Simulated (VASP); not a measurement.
# LiGa3 (Pm-3m) in VASP: single point with PBEsol

Aim: the single point of LiGa3 with PBEsol.

All numbers are computed with VASP 6.6.1; they aren't measurements. Logs are shortened: lines on timing, memory, paths and dates and some standing lists are left out, and cuts for length are marked.

### Step 1. The cell of the first run

Symmetry: Pm-3m, No. 221, cubic system. The conventional cell has a = 3.992 Å, b = 3.992 Å, c = 3.992 Å, α = 90.00°, β = 90.00°, γ = 90.00°. Li (site symmetry m-3m) has 12 Ga at 2.82 Å within 3.7 Å. Within 3.7 Å of Ga (site symmetry 4/mmm) lie 4 Li at 2.82 Å and 8 Ga at 2.82 Å.

### Step 2. Single point, PBEsol

File INCAR:

```
ALGO = Normal ; EDIFF = 1E-7
ENCUT = 520 ; GGA = PS
ISIF = 2 ; ISMEAR = 0
LASPH = T ; LCHARG = F
LREAL = F ; LWAVE = F
NBANDS = 29 ; NELM = 60
PREC = Accurate ; SIGMA = 0.1
```

File KPOINTS:

```
k-points
0
Gamma
  10 10 10
```

File POSCAR:

```
LiGa3
1.0
    3.9918440435      0.0000000000      0.0000000000
    0.0000000000      3.9918440435      0.0000000000
    0.0000000000      0.0000000000      3.9918440435
Li Ga
1 3
Direct
    0.0000000000      0.0000000000      0.0000000000
    0.5000000000      0.0000000000      0.5000000000
    0.0000000000      0.5000000000      0.5000000000
    0.5000000000      0.5000000000      0.0000000000
```

Potentials or basis: VASP PAW PBE potentials, release 64 (Li_sv, Ga_d).

Command:

```bash
$ cat potpaw_PBE.64/Li_sv/POTCAR potpaw_PBE.64/Ga_d/POTCAR > POTCAR
$ mpirun -np 1 vasp_std > vasp.out
```

OUTCAR:

```text
EDIFF = 1E-7
   ENCUT = 520
   GGA = PS
   ISIF = 2
   ISMEAR = 0
   LASPH = T
   LREAL = F
   NELM = 60
   PREC = Accurate

 ion  position               nearest neighbor table
   1  0.000  0.000  0.000-
   2  0.500  0.000  0.500-   3 2.82   4 2.82   4 2.82   3 2.82   4 2.82   4 2.82   3 2.82   3 2.82

   3  0.000  0.500  0.500-   2 2.82   4 2.82   4 2.82   2 2.82   2 2.82   4 2.82   4 2.82   2 2.82

   4  0.500  0.500  0.000-   2 2.82   3 2.82   2 2.82   3 2.82   2 2.82   2 2.82   3 2.82   3 2.82

  LATTYP: Found a simple cubic cell.
 ALAT       =     3.9918440435

  Lattice vectors:

 A1 = (   3.9918440435,   0.0000000000,   0.0000000000)
 A2 = (   0.0000000000,   3.9918440435,   0.0000000000)
 A3 = (   0.0000000000,   0.0000000000,   3.9918440435)

Analysis of symmetry for initial positions (statically):
=====================================================================
 Subroutine PRICEL returns:
 Original cell was already a primitive cell.

 Routine SETGRP: Setting up the symmetry group for a
 simple cubic supercell.

 Subroutine GETGRP returns: Found 48 space group operations
[... 9 lines left out ...]

 Routine SETGRP: Setting up the symmetry group for a
 simple cubic supercell.

 Subroutine GETGRP returns: Found 48 space group operations
[... 11 lines left out ...]
                                     Primitive cell

  volume of cell :      63.6093

  direct lattice vectors                    reciprocal lattice vectors
     3.991844043  0.000000000  0.000000000     0.250510789  0.000000000  0.000000000
     0.000000000  3.991844043  0.000000000     0.000000000  0.250510789  0.000000000
     0.000000000  0.000000000  3.991844043     0.000000000  0.000000000  0.250510789

  length of vectors
     3.991844043  3.991844043  3.991844043     0.250510789  0.250510789  0.250510789

  position of ions in fractional coordinates (direct lattice)
     0.000000000  0.000000000  0.000000000
     0.500000000  0.000000000  0.500000000
     0.000000000  0.500000000  0.500000000
     0.500000000  0.500000000  0.000000000

  ion indices of the primitive-cell ions
   primitive index   ion index
                 1           1
                 2           2
                 3           3
                 4           4

----------------------------------------------------------------------------------------

 KPOINTS: k-points

Automatic generation of k-mesh.
 Grid dimensions read from file:
 generate k-points for:   10   10   10

 Generating k-lattice:

  Cartesian coordinates                     Fractional coordinates (reciprocal lattice)
     0.025051079  0.000000000  0.000000000     0.100000000  0.000000000  0.000000000
     0.000000000  0.025051079  0.000000000     0.000000000  0.100000000  0.000000000
     0.000000000  0.000000000  0.025051079     0.000000000  0.000000000  0.100000000

  Length of vectors
     0.025051079  0.025051079  0.025051079

  Shift w.r.t. Gamma in fractional coordinates (k-lattice)
     0.000000000  0.000000000  0.000000000

 Subroutine IBZKPT returns following result:
 ===========================================

 Found     56 irreducible k-points:

 Following reciprocal coordinates:
            Coordinates               Weight
  0.000000  0.000000  0.000000      1.000000
  0.100000  0.000000  0.000000      6.000000
  0.200000  0.000000  0.000000      6.000000
  0.300000  0.000000  0.000000      6.000000
  0.400000  0.000000  0.000000      6.000000
  0.500000  0.000000  0.000000      3.000000
[... 16 lines left out ...]
  0.200000  0.100000  0.100000     24.000000
  0.300000  0.100000  0.100000     24.000000
 [... further k-points ...]
   k-points           NKPTS =     56   k-points in BZ     NKDIM =     56   number of bands    NBANDS=     29
   number of dos      NEDOS =    301   number of ions     NIONS =      4
   total plane-waves  NPLWV =  27000
   dimension x,y,z NGX =    30 NGY =   30 NGZ =   30
   dimension x,y,z NGXF=    60 NGYF=   60 NGZF=   60
   ions per type =               1   3
   NGX,Y,Z   is equivalent  to a cutoff of  12.49, 12.49, 12.49 a.u.
   NGXF,Y,Z  is equivalent  to a cutoff of  24.99, 24.99, 24.99 a.u.
 SYSTEM =  unknown system
   PREC   = accura    normal or accurate (medium, high low for compatibility)
   ISTART =      0    job   : 0-new  1-cont  2-samecut
   ICHARG =      2    charge: 1-file 2-atom 10-const
   ISPIN  =      1    spin polarized calculation?
   LNONCOLLINEAR =      F non collinear calculations
   LSORBIT =      F    spin-orbit coupling
   LASPH  =      T    aspherical Exc in radial PAW
   ENCUT  =  520.0 eV  38.22 Ry    6.18 a.u.   7.42  7.42  7.42*2*pi/ulx,y,z
   NELM   =     60;   NELMIN=  2; NELMDL= -5     # of ELM steps
   EDIFF  = 0.1E-06   stopping-criterion for ELM
   LREAL  =      F    real-space projection
   EDIFFG = 0.1E-05   stopping-criterion for IOM
   NSW    =      0    number of steps for IOM
   IBRION =     -1    ionic relax: 0-MD 1-quasi-New 2-CG
   NFREE  =      0    steps in history (QN), initial steepest desc. (CG)
   ISIF   =      2    stress and relaxation
   ISYM   =      2    0-nonsym 1-usesym 2-fastsym
   POTIM  = 0.5000    time-step for ionic-motion
   TEBEG  =    0.0;   TEEND  =   0.0 temperature during run
   PSTRESS=    0.0 pullay stress
   NELECT =      42.0000    total number of electrons
   NUPDOWN=      -1.0000    fix difference up-down
   EMIN   =  10.00;   EMAX   =-10.00  energy-range for DOS
   EFERMI =   0.00;   METHOD = LEGACY
   ISMEAR =     0;   SIGMA  =   0.10  broadening in eV -4-tet -1-fermi 0-gaus
   EFERMI_NEDOS =   21; number of points for ismear=-14 and -15
   IALGO  =     38    algorithm
   IMIX   =      4    mixing-type and parameters
     AMIX     =   0.40;   BMIX     =  1.00
     AMIX_MAG =   1.60;   BMIX_MAG =  1.00
  volume/ion in A,a.u.               =      15.90       107.31
  Fermi-wavevector in a.u.,A,eV,Ry     =   1.425556  2.693911 27.649905  2.032211
  Thomas-Fermi vector in A             =   2.545928
   LORBIT       =      0    0 simple, 1 ext, 2 COOP (PROOUT), +10 PAW based schemes
   GGA     = PS    functional components
   LHFCALC =     F    Hartree Fock is set to
   AEXX    =    0.0000 exact exchange contribution
   IVDW    =     0    specifies the selected vdW correction
   LEPSILON=     F    determine dielectric tensor
   LRPA    =     F    only Hartree local field effects (RPA)
 non-spin polarized calculation
 Gauss-broadening in eV      SIGMA  =   0.10
  energy-cutoff  :      520.00
  volume of cell :       63.61
 maximum number of plane-waves:      1743
 NGX is ok and might be reduce to    30
   NGX = 15   NGY = 15   NGZ = 15

 number of electron      41.9999968 magnetization

 Free energy of the ion-electron system (eV)
  ---------------------------------------------------
  ext. energy  EPLUGINS =         0.00000000
  ---------------------------------------------------
  free energy    TOTEN  =       -12.81522424 eV

  energy without entropy =      -12.80827237  energy(sigma->0) =      -12.81174830

 E-fermi :   5.6086     XC(G=0): -11.0087

 val. band max:        5.6073108742   @ k =   0.5000   0.1000   0.0000
 cond. band min:       5.6231130118   @ k =   0.3000   0.2000   0.2000
 fundamental gap:      0.0158021377
 Fermi energy:         5.6085738794

 k-point     1 :       0.0000    0.0000    0.0000
  band No.  band energies     occupation
      1     -40.1356      2.00000
      2      -9.5799      2.00000
      3      -9.5499      2.00000
      4      -9.5499      2.00000
      5      -9.5499      2.00000
      6      -9.4143      2.00000
[... 21 lines left out ...]
     28      12.7622      0.00000
     29      12.7622      0.00000

 k-point     2 :       0.1000    0.0000    0.0000
  band No.  band energies     occupation
      1     -40.1356      2.00000
      2      -9.5696      2.00000
      3      -9.5474      2.00000
      4      -9.5394      2.00000
      5      -9.5394      2.00000
      6      -9.4121      2.00000
[... 21 lines left out ...]
     28      12.5414      0.00000
     29      12.5414      0.00000

 k-point     3 :       0.2000    0.0000    0.0000
  band No.  band energies     occupation
      1     -40.1355      2.00000
      2      -9.5409      2.00000
      3      -9.5405      2.00000
      4      -9.5085      2.00000
      5      -9.5085      2.00000
      6      -9.4060      2.00000
[... 21 lines left out ...]
     28      12.7006      0.00000
     29      12.7006      0.00000

 k-point     4 :       0.3000    0.0000    0.0000
  band No.  band energies     occupation
      1     -40.1354      2.00000
      2      -9.5316      2.00000
      3      -9.5007      2.00000
      4      -9.4597      2.00000
      5      -9.4597      2.00000
      6      -9.3970      2.00000
[... 21 lines left out ...]
     28      13.1489      0.00000
     29      13.1489      0.00000

 k-point     5 :       0.4000    0.0000    0.0000
  band No.  band energies     occupation
      1     -40.1352      2.00000
      2      -9.5240      2.00000
      3      -9.4630      2.00000
      4      -9.3986      2.00000
      5      -9.3986      2.00000
      6      -9.3845      2.00000
[... 21 lines left out ...]
     28      13.7538      0.00000
     29      13.9741      0.00000
[... 510 lines left out ...]
     28      13.5400      0.00000
     29      16.3483      0.00000

 k-point    22 :       0.1000    0.1000    0.1000
  band No.  band energies     occupation
      1     -40.1355      2.00000
      2      -9.5544      2.00000
      3      -9.5310      2.00000
      4      -9.5236      2.00000
      5      -9.5236      2.00000
      6      -9.3975      2.00000
[... 21 lines left out ...]
     28      12.8450      0.00000
     29      12.8450      0.00000

 k-point    23 :       0.2000    0.1000    0.1000
  band No.  band energies     occupation
      1     -40.1354      2.00000
      2      -9.5370      2.00000
      3      -9.5161      2.00000
      4      -9.4972      2.00000
      5      -9.4940      2.00000
      6      -9.3910      2.00000
[... 21 lines left out ...]
     28      12.6003      0.00000
     29      12.9496      0.00000

 k-point    24 :       0.3000    0.1000    0.1000
  band No.  band energies     occupation
      1     -40.1353      2.00000
      2      -9.5196      2.00000
      3      -9.4887      2.00000
      4      -9.4548      2.00000
      5      -9.4474      2.00000
      6      -9.3822      2.00000
[... 21 lines left out ...]
     28      12.4072      0.00000
     29      13.3576      0.00000

 [... further k-points ...]
[... 5 lines left out ...]
  --------------------------------------------------------------------------------------
  -------------------------------------------------------------------------------------
  Total        0.0152604      0.0152604      0.0152604      0.0000000      0.0000000      0.0000000
  in kB        0.3843764      0.3843764      0.3843764      0.0000000      0.0000000      0.0000000
  external PRESSURE =       0.3843764 kB  Pullay stress =       0.0000000 kB

 VOLUME and BASIS-vectors are now :
 -----------------------------------------------------------------------------
  energy-cutoff  :      520.00
  volume of cell :       63.61
      direct lattice vectors                 reciprocal lattice vectors
     3.991844043  0.000000000  0.000000000     0.250510789  0.000000000  0.000000000
     0.000000000  3.991844043  0.000000000     0.000000000  0.250510789  0.000000000
     0.000000000  0.000000000  3.991844043     0.000000000  0.000000000  0.250510789

 POSITION                                       TOTAL-FORCE (eV/Angst)
 -----------------------------------------------------------------------------------
      0.00000      0.00000      0.00000         0.000000      0.000000      0.000000
      1.99592      0.00000      1.99592         0.000000      0.000000      0.000000
      0.00000      1.99592      1.99592         0.000000      0.000000      0.000000
      1.99592      1.99592      0.00000         0.000000      0.000000      0.000000
 -----------------------------------------------------------------------------------
    total drift:                                0.000000      0.000000     -0.000000

  FREE ENERGIE OF THE ION-ELECTRON SYSTEM (eV)
  ---------------------------------------------------
  free  energy   TOTEN  =       -12.8152242378 eV

  energy  without entropy=      -12.8082723676  energy(sigma->0) =      -12.81174830
```

Wall time 98 s (1 thread of AMD EPYC 7R13, shared host); peak memory 0.19 GiB.

Results:

```yaml
Free_energy: -12.8152 eV
Band_gap_on_the_k_mesh: zero (band 21 reaches 8.01 eV, above the bottom of band 22 at 2.14 eV)
```

Levels at points of the mesh, in eV from the Fermi level:
| k point | band 17 | band 18 | band 19 | band 20 | band 21 | band 22 | band 23 | band 24 | band 25 | band 26 |
| --- | --- | --- | --- | --- | --- | --- | --- | --- | --- | --- |
| (0.00, 0.00, 0.00) | -11.04 | -2.14 | -2.14 | -2.14 | -1.67 | -1.67 | 3.18 | 6.05 | 6.05 | 6.05 |
| (0.50, 0.00, 0.00) | -9.41 | -7.88 | -0.48 | -0.11 | -0.11 | 1.20 | 1.20 | 1.94 | 2.42 | 4.05 |
| (0.50, 0.50, 0.00) | -7.30 | -6.66 | -6.66 | -3.74 | 2.40 | 2.66 | 2.66 | 2.67 | 3.57 | 3.57 |
| (0.50, 0.50, 0.50) | -4.85 | -4.85 | -4.85 | -4.67 | -3.47 | -3.47 | -3.47 | 2.46 | 11.56 | 11.56 |

Caveat: the cutoff is under 1.25 times the usual one of these potentials, so pressure, stress and relaxed cells hold a basis-set (Pulay) error; the PAW data sets were made with another functional, which shifts forces and pressure a little.
